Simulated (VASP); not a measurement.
# Rb2TiSi3O9 (P6_3/m) in VASP: electric field gradients with r2SCAN

Aim: the electric field gradients of Rb2TiSi3O9 with r2SCAN.

Everything below comes from runs of VASP 6.6.1. Logs are shortened: lines on timing, memory, paths and dates and some standing lists are left out, and cuts for length are marked.

### 1 The cell of the first run

The structure is hexagonal, space group P6_3/m (No. 176). The conventional cell has a = 6.896 Å, b = 6.896 Å, c = 9.943 Å, α = 90.00°, β = 90.00°, γ = 120.00°. Rb (site symmetry 3) has 18 O at 2.89 to 4.34 Å and 9 Si at 3.54 to 4.29 Å and 4 Rb at 3.81 to 4.15 Å and 3 Ti at 4.02 Å within 4.4 Å. Ti (site symmetry -3) has 6 O at 1.96 Å within 2.6 Å. Si (site symmetry m) has 4 O at 1.61 to 1.67 Å within 2.1 Å. O (site symmetry m) has 2 Si at 1.66 to 1.67 Å within 2.2 Å. Within 2.1 Å of O (site symmetry 1) lie 1 Si at 1.61 Å and 1 Ti at 1.96 Å.

### 2 Electric field gradients, r2SCAN

POSCAR reads:

```
Rb2TiSi3O9
1.0
    6.8960000000      0.0000000000      0.0000000000
   -3.4480000000      5.9721111845      0.0000000000
    0.0000000000      0.0000000000      9.9430000000
Rb Ti Si O
4 2 6 18
Direct
    0.3333333333      0.6666666667      0.0582605643
    0.6666666667      0.3333333333      0.5582605643
    0.6666666667      0.3333333333      0.9417394357
    0.3333333333      0.6666666667      0.4417394357
    0.0000000000      0.0000000000      0.0000000000
    0.0000000000      0.0000000000      0.5000000000
    0.3779447472      0.2443979944      0.2500000000
    0.1335467527      0.3779447472      0.7500000000
    0.7556020056      0.1335467527      0.2500000000
    0.6220552528      0.7556020056      0.7500000000
    0.8664532473      0.6220552528      0.2500000000
    0.2443979944      0.8664532473      0.7500000000
    0.4915240794      0.0820492171      0.2500000000
    0.4094748624      0.4915240794      0.7500000000
    0.9179507829      0.4094748624      0.2500000000
    0.5084759206      0.9179507829      0.7500000000
    0.5905251376      0.5084759206      0.2500000000
    0.0820492171      0.5905251376      0.7500000000
    0.2455166065      0.2180334008      0.1120301372
    0.0274832057      0.2455166065      0.6120301372
    0.7819665992      0.0274832057      0.1120301372
    0.7544833935      0.7819665992      0.6120301372
    0.9725167943      0.7544833935      0.1120301372
    0.2180334008      0.9725167943      0.6120301372
    0.7544833935      0.7819665992      0.8879698628
    0.9725167943      0.7544833935      0.3879698628
    0.2180334008      0.9725167943      0.8879698628
    0.2455166065      0.2180334008      0.3879698628
    0.0274832057      0.2455166065      0.8879698628
    0.7819665992      0.0274832057      0.3879698628
```

INCAR.step1 reads:

```
PREC = Accurate
ENCUT = 520
ISMEAR = -1
SIGMA = 0.02
LREAL = Auto
LASPH = True
NELM = 100
NBANDS = 117
GGA = PE
ALGO = Normal
EDIFF = 1E-4
LWAVE = True
LCHARG = False
```

INCAR.step2 reads:

```
PREC = Accurate
ENCUT = 520
EDIFF = 1E-8
ISMEAR = -1
SIGMA = 0.02
LREAL = Auto
LASPH = True
NELM = 100
ALGO = Normal
ISIF = 2
LWAVE = False
LCHARG = False
METAGGA = R2SCAN
LMIXTAU = True
LEFG = True
NBANDS = 117
ISTART = 1
```

KPOINTS reads:

```
Automatic mesh
0
Gamma
  4 4 3
```

Potentials or basis: VASP PAW PBE potentials, release 64 (Rb_sv, Ti_sv, Si, O).

Started as:

```
$ cat potpaw_PBE.64/Rb_sv/POTCAR potpaw_PBE.64/Ti_sv/POTCAR potpaw_PBE.64/Si/POTCAR potpaw_PBE.64/O/POTCAR > POTCAR
$ cp INCAR.step1 INCAR
$ mpirun -np 1 vasp_std > vasp.out
$ cp INCAR.step2 INCAR
$ mpirun -np 1 vasp_std > vasp.out
```

OUTCAR:

```text
PREC = Accurate
   ENCUT = 520
   EDIFF = 1E-8
   ISMEAR = -1
   LREAL = Auto
   LASPH = True
   NELM = 100
   ISIF = 2
   METAGGA = R2SCAN
   ISTART = 1

 ion  position               nearest neighbor table
   1  0.333  0.667  0.058-  23 2.89  21 2.89  19 2.89  27 3.10  29 3.10  25 3.10  17 3.15  15 3.15
                            13 3.15  18 3.43  16 3.43  14 3.43  10 3.54  12 3.54   8 3.54  11 3.62
   2  0.667  0.333  0.558-  20 2.89  24 2.89  22 2.89  30 3.10  26 3.10  28 3.10  14 3.15  18 3.15
                            16 3.15  15 3.43  13 3.43  17 3.43   7 3.54   9 3.54  11 3.54   8 3.62
   3  0.667  0.333  0.942-  29 2.89  27 2.89  25 2.89  21 3.10  23 3.10  19 3.10  14 3.15  18 3.15
                            16 3.15  15 3.43  13 3.43  17 3.43   7 3.54   9 3.54  11 3.54   8 3.62
   4  0.333  0.667  0.442-  26 2.89  30 2.89  28 2.89  24 3.10  20 3.10  22 3.10  17 3.15  15 3.15
                            13 3.15  18 3.43  16 3.43  14 3.43  10 3.54  12 3.54   8 3.54  11 3.62
   5  0.000  0.000  0.000-  21 1.96  27 1.96  25 1.96  19 1.96  23 1.96  29 1.96   1 4.02   3 4.02
                             3 4.02   1 4.02   3 4.02   1 4.02
   6  0.000  0.000  0.500-  24 1.96  30 1.96  28 1.96  22 1.96  20 1.96  26 1.96   2 4.02   4 4.02
                             2 4.02   4 4.02   2 4.02   4 4.02
   7  0.378  0.244  0.250-  19 1.61  28 1.61  13 1.66  17 1.67   9 3.06  11 3.06   2 3.54   3 3.54
                             1 3.62   4 3.62   1 4.29   4 4.29
   8  0.134  0.378  0.750-  20 1.61  29 1.61  14 1.66  18 1.67  10 3.06  12 3.06   1 3.54   4 3.54
                             3 3.62   2 3.62   2 4.29   3 4.29
   9  0.756  0.134  0.250-  21 1.61  30 1.61  15 1.66  13 1.67   7 3.06  11 3.06   2 3.54   3 3.54
[... 11 lines left out ...]
  17  0.591  0.508  0.250-  11 1.66   7 1.67   1 3.15   4 3.15   3 3.43   2 3.43
  18  0.082  0.591  0.750-  12 1.66   8 1.67   2 3.15   3 3.15   1 3.43   4 3.43
  19  0.246  0.218  0.112-   7 1.61   5 1.96   1 2.89   3 3.10
  20  0.027  0.246  0.612-   8 1.61   6 1.96   2 2.89   4 3.10
  21  0.782  0.027  0.112-   9 1.61   5 1.96   1 2.89   3 3.10
  22  0.754  0.782  0.612-  10 1.61   6 1.96   2 2.89   4 3.10
  23  0.973  0.754  0.112-  11 1.61   5 1.96   1 2.89   3 3.10
  24  0.218  0.973  0.612-  12 1.61   6 1.96   2 2.89   4 3.10
  25  0.754  0.782  0.888-  10 1.61   5 1.96   3 2.89   1 3.10
  26  0.973  0.754  0.388-  11 1.61   6 1.96   4 2.89   2 3.10
  27  0.218  0.973  0.888-  12 1.61   5 1.96   3 2.89   1 3.10
  28  0.246  0.218  0.388-   7 1.61   6 1.96   4 2.89   2 3.10
  29  0.027  0.246  0.888-   8 1.61   5 1.96   3 2.89   1 3.10
  30  0.782  0.027  0.388-   9 1.61   6 1.96   4 2.89   2 3.10

  LATTYP: Found a hexagonal cell.
 ALAT       =     6.8960000000
 C/A-ratio  =     1.4418503480

  Lattice vectors:

 A1 = (   6.8960000000,   0.0000000000,   0.0000000000)
 A2 = (  -3.4480000000,   5.9721111845,   0.0000000000)
 A3 = (   0.0000000000,   0.0000000000,   9.9430000000)

[... 1118 lines left out ...]
  in kB       -9.5248045     -9.5248045     -1.3023411      0.0001791      0.0000000      0.0000000
  external PRESSURE =      -6.7839833 kB  Pullay stress =       0.0000000 kB

 VOLUME and BASIS-vectors are now :
 -----------------------------------------------------------------------------
  energy-cutoff  :      520.00
  volume of cell :      409.49
      direct lattice vectors                 reciprocal lattice vectors
     6.896000000  0.000000000  0.000000000     0.145011601  0.083722487  0.000000000
    -3.448000000  5.972111185  0.000000000     0.000000000  0.167444974  0.000000000
     0.000000000  0.000000000  9.943000000     0.000000000  0.000000000  0.100573268

 POSITION                                       TOTAL-FORCE (eV/Angst)
 -----------------------------------------------------------------------------------
     -0.00000      3.98141      0.57928        -0.000000      0.000000     -0.007233
      3.44800      1.99070      5.55078        -0.000000      0.000000     -0.007233
      3.44800      1.99070      9.36372        -0.000000      0.000000      0.007233
     -0.00000      3.98141      4.39222        -0.000000      0.000000      0.007233
      0.00000      0.00000      0.00000        -0.000000      0.000000      0.000000
      0.00000      0.00000      4.97150        -0.000000      0.000000      0.000000
[... 22 lines left out ...]
     -0.65702      1.46625      8.82908         0.114004      0.097980     -0.273301
      5.29768      0.16413      3.85758        -0.027851      0.147721     -0.273301
 -----------------------------------------------------------------------------------
    total drift:                                0.000000      0.000000      0.000000

  FREE ENERGIE OF THE ION-ELECTRON SYSTEM (eV)
  ---------------------------------------------------
  free  energy   TOTEN  =      -331.0843626600 eV

  energy  without entropy=     -331.0843626600  energy(sigma->0) =     -331.08436266

 Electric field gradients (V/A^2)
---------------------------------------------------------------------
 ion       V_xx      V_yy      V_zz      V_xy      V_xz      V_yz
---------------------------------------------------------------------
   1     -30.625   -30.625    61.250    -0.000     0.000     0.000
   2     -30.625   -30.625    61.250    -0.000    -0.000    -0.000
   3     -30.625   -30.625    61.250    -0.000     0.000     0.000
   4     -30.625   -30.625    61.250    -0.000    -0.000    -0.000
   5       3.066     3.064    -6.130    -0.001    -0.000    -0.000
   6       3.066     3.064    -6.130    -0.001     0.000     0.000
[... 22 lines left out ...]
  29     -28.453    -1.001    29.454    -0.197    -4.787   -35.994
  30      -7.693   -21.761    29.454   -11.788    28.778   -22.143
---------------------------------------------------------------------

 Electric field gradients after diagonalization (V/A^2)
 (convention: |V_zz| > |V_xx| > |V_yy|)
----------------------------------------------------------------------
 ion       V_xx      V_yy      V_zz     asymmetry (V_yy - V_xx)/ V_zz
----------------------------------------------------------------------
   1     -30.625   -30.625    61.250       0.000
   2     -30.625   -30.625    61.250       0.000
   3     -30.625   -30.625    61.250       0.000
   4     -30.625   -30.625    61.250       0.000
   5       3.067     3.064    -6.130       0.000
   6       3.067     3.064    -6.130       0.000
[... 22 lines left out ...]
  29     -30.130   -23.363    53.493       0.126
  30     -30.130   -23.363    53.493       0.126
----------------------------------------------------------------------

           NMR quadrupolar parameters

 Cq : quadrupolar parameter    Cq=e*Q*V_zz/h
 eta: asymmetry parameters     (V_yy - V_xx)/ V_zz
 Q  : nuclear electric quadrupole moment in mb (millibarn)
----------------------------------------------------------------------
 ion       Cq(MHz)       eta       Q (mb)
----------------------------------------------------------------------
   1       0.148       0.000       1.000
   2       0.148       0.000       1.000
   3       0.148       0.000       1.000
   4       0.148       0.000       1.000
   5      -0.015       0.000       1.000
   6      -0.015       0.000       1.000
[... 22 lines left out ...]
  29       0.129       0.126       1.000
  30       0.129       0.126       1.000
----------------------------------------------------------------------
```

OUTCAR.step1:

```text
PREC = Accurate
   ENCUT = 520
   ISMEAR = -1
   LREAL = Auto
   LASPH = True
[... 1194 lines left out ...]
      0.00000      0.00000      0.00000        -0.000000      0.000000      0.000000
      0.00000      0.00000      4.97150        -0.000000      0.000000      0.000000
[... 22 lines left out ...]
     -0.65702      1.46625      8.82908        -0.011454     -0.011926      0.033643
      5.29768      0.16413      3.85758         0.004601     -0.015882      0.033643
 -----------------------------------------------------------------------------------
    total drift:                                0.000000      0.000000      0.000000

  FREE ENERGIE OF THE ION-ELECTRON SYSTEM (eV)
  ---------------------------------------------------
  free  energy   TOTEN  =      -222.7416626182 eV

  energy  without entropy=     -222.7416626182  energy(sigma->0) =     -222.74166262
```

OSZICAR.step1:

```text
N       E                     dE             d eps       ncg     rms          rms(c)
DAV:   1     0.173013210653E+04    0.17301E+04   -0.98417E+04  1872   0.161E+03
DAV:   2    -0.585202942727E+02   -0.17887E+04   -0.17239E+04  2237   0.402E+02
DAV:   3    -0.254401108874E+03   -0.19588E+03   -0.19462E+03  2413   0.147E+02
DAV:   4    -0.264738105143E+03   -0.10337E+02   -0.10320E+02  2832   0.314E+01
DAV:   5    -0.265182431873E+03   -0.44433E+00   -0.44419E+00  2704   0.534E+00    0.480E+01
DAV:   6    -0.221350485036E+03    0.43832E+02   -0.19341E+02  2704   0.581E+01    0.186E+01
DAV:   7    -0.222960615535E+03   -0.16101E+01   -0.24469E+01  2432   0.163E+01    0.116E+01
DAV:   8    -0.222779277013E+03    0.18134E+00   -0.16249E+00  2776   0.668E+00    0.448E+00
DAV:   9    -0.222742789265E+03    0.36488E-01   -0.48332E-01  2544   0.385E+00    0.148E+00
DAV:  10    -0.222744708120E+03   -0.19189E-02   -0.20724E-01  2624   0.184E+00    0.105E+00
DAV:  11    -0.222740441110E+03    0.42670E-02   -0.30603E-02  2584   0.112E+00    0.216E-01
DAV:  12    -0.222741668142E+03   -0.12270E-02   -0.62913E-03  2392   0.357E-01    0.767E-02
DAV:  13    -0.222741662618E+03    0.55240E-05   -0.45693E-04  2016   0.898E-02
   1 F= -.22274166E+03 E0= -.22274166E+03  d E =-.148053E-14
```

Wall time 27 min (1 thread of Intel Xeon 6975P-C (Granite Rapids), shared host); peak memory 0.72 GiB.

What came out:

* Free energy: -331.0844 eV
* Pressure: -0.7 GPa
* Largest force: 0.374 eV/Å
* Band gap on the k mesh: 3.84 eV
* Largest electric field gradient by atom: Rb +61.2; Ti -6.1; Si +36.2; O +75.2, +53.5 (each value once) V/Å²

Forces on the atoms (eV/Å):
```
Rb   0.000  0.000 -0.007
Rb   0.000  0.000 -0.007
Rb   0.000  0.000  0.007
Rb   0.000  0.000  0.007
Ti   0.000  0.000  0.000
Ti   0.000  0.000  0.000
Si  -0.069  0.013  0.000
Si  -0.045 -0.053  0.000
Si   0.023 -0.066  0.000
Si   0.069 -0.013  0.000
Si   0.045  0.053  0.000
Si  -0.023  0.066  0.000
O    0.066  0.368  0.000
O   -0.286  0.241  0.000
O   -0.352 -0.127  0.000
O   -0.066 -0.368  0.000
O    0.286 -0.241  0.000
O    0.352  0.127  0.000
O    0.142 -0.050  0.273
O    0.114  0.098  0.273
O   -0.028  0.148  0.273
O   -0.142  0.050  0.273
O   -0.114 -0.098  0.273
O    0.028 -0.148  0.273
O   -0.142  0.050 -0.273
O   -0.114 -0.098 -0.273
O    0.028 -0.148 -0.273
O    0.142 -0.050 -0.273
O    0.114  0.098 -0.273
O   -0.028  0.148 -0.273
```

Electric field gradients, principal values (V/Å²):
```tsv
atom	least	middle	greatest (by size)
1 Rb	-30.625	-30.625	61.250
2 Rb	-30.625	-30.625	61.250
3 Rb	-30.625	-30.625	61.250
4 Rb	-30.625	-30.625	61.250
5 Ti	3.064	3.067	-6.130
6 Ti	3.064	3.067	-6.130
7 Si	-1.767	-34.444	36.212
8 Si	-1.767	-34.444	36.211
9 Si	-1.767	-34.443	36.210
10 Si	-1.767	-34.444	36.212
11 Si	-1.767	-34.444	36.211
12 Si	-1.767	-34.443	36.210
13 O	-21.601	-53.639	75.240
14 O	-21.604	-53.639	75.243
15 O	-21.602	-53.639	75.241
16 O	-21.601	-53.639	75.240
17 O	-21.604	-53.639	75.243
18 O	-21.602	-53.639	75.241
19 O	-23.364	-30.130	53.494
20 O	-23.363	-30.130	53.493
21 O	-23.363	-30.130	53.493
22 O	-23.364	-30.130	53.494
23 O	-23.363	-30.130	53.493
24 O	-23.363	-30.130	53.493
25 O	-23.364	-30.130	53.494
26 O	-23.363	-30.130	53.493
27 O	-23.363	-30.130	53.493
28 O	-23.364	-30.130	53.494
29 O	-23.363	-30.130	53.493
30 O	-23.363	-30.130	53.493
```

Caveat: without QUAD_EFG the Cq values of the log hold for a quadrupole moment of 1 mb, not for the nuclei; the PAW data sets were made with another functional, which shifts forces and pressure a little.
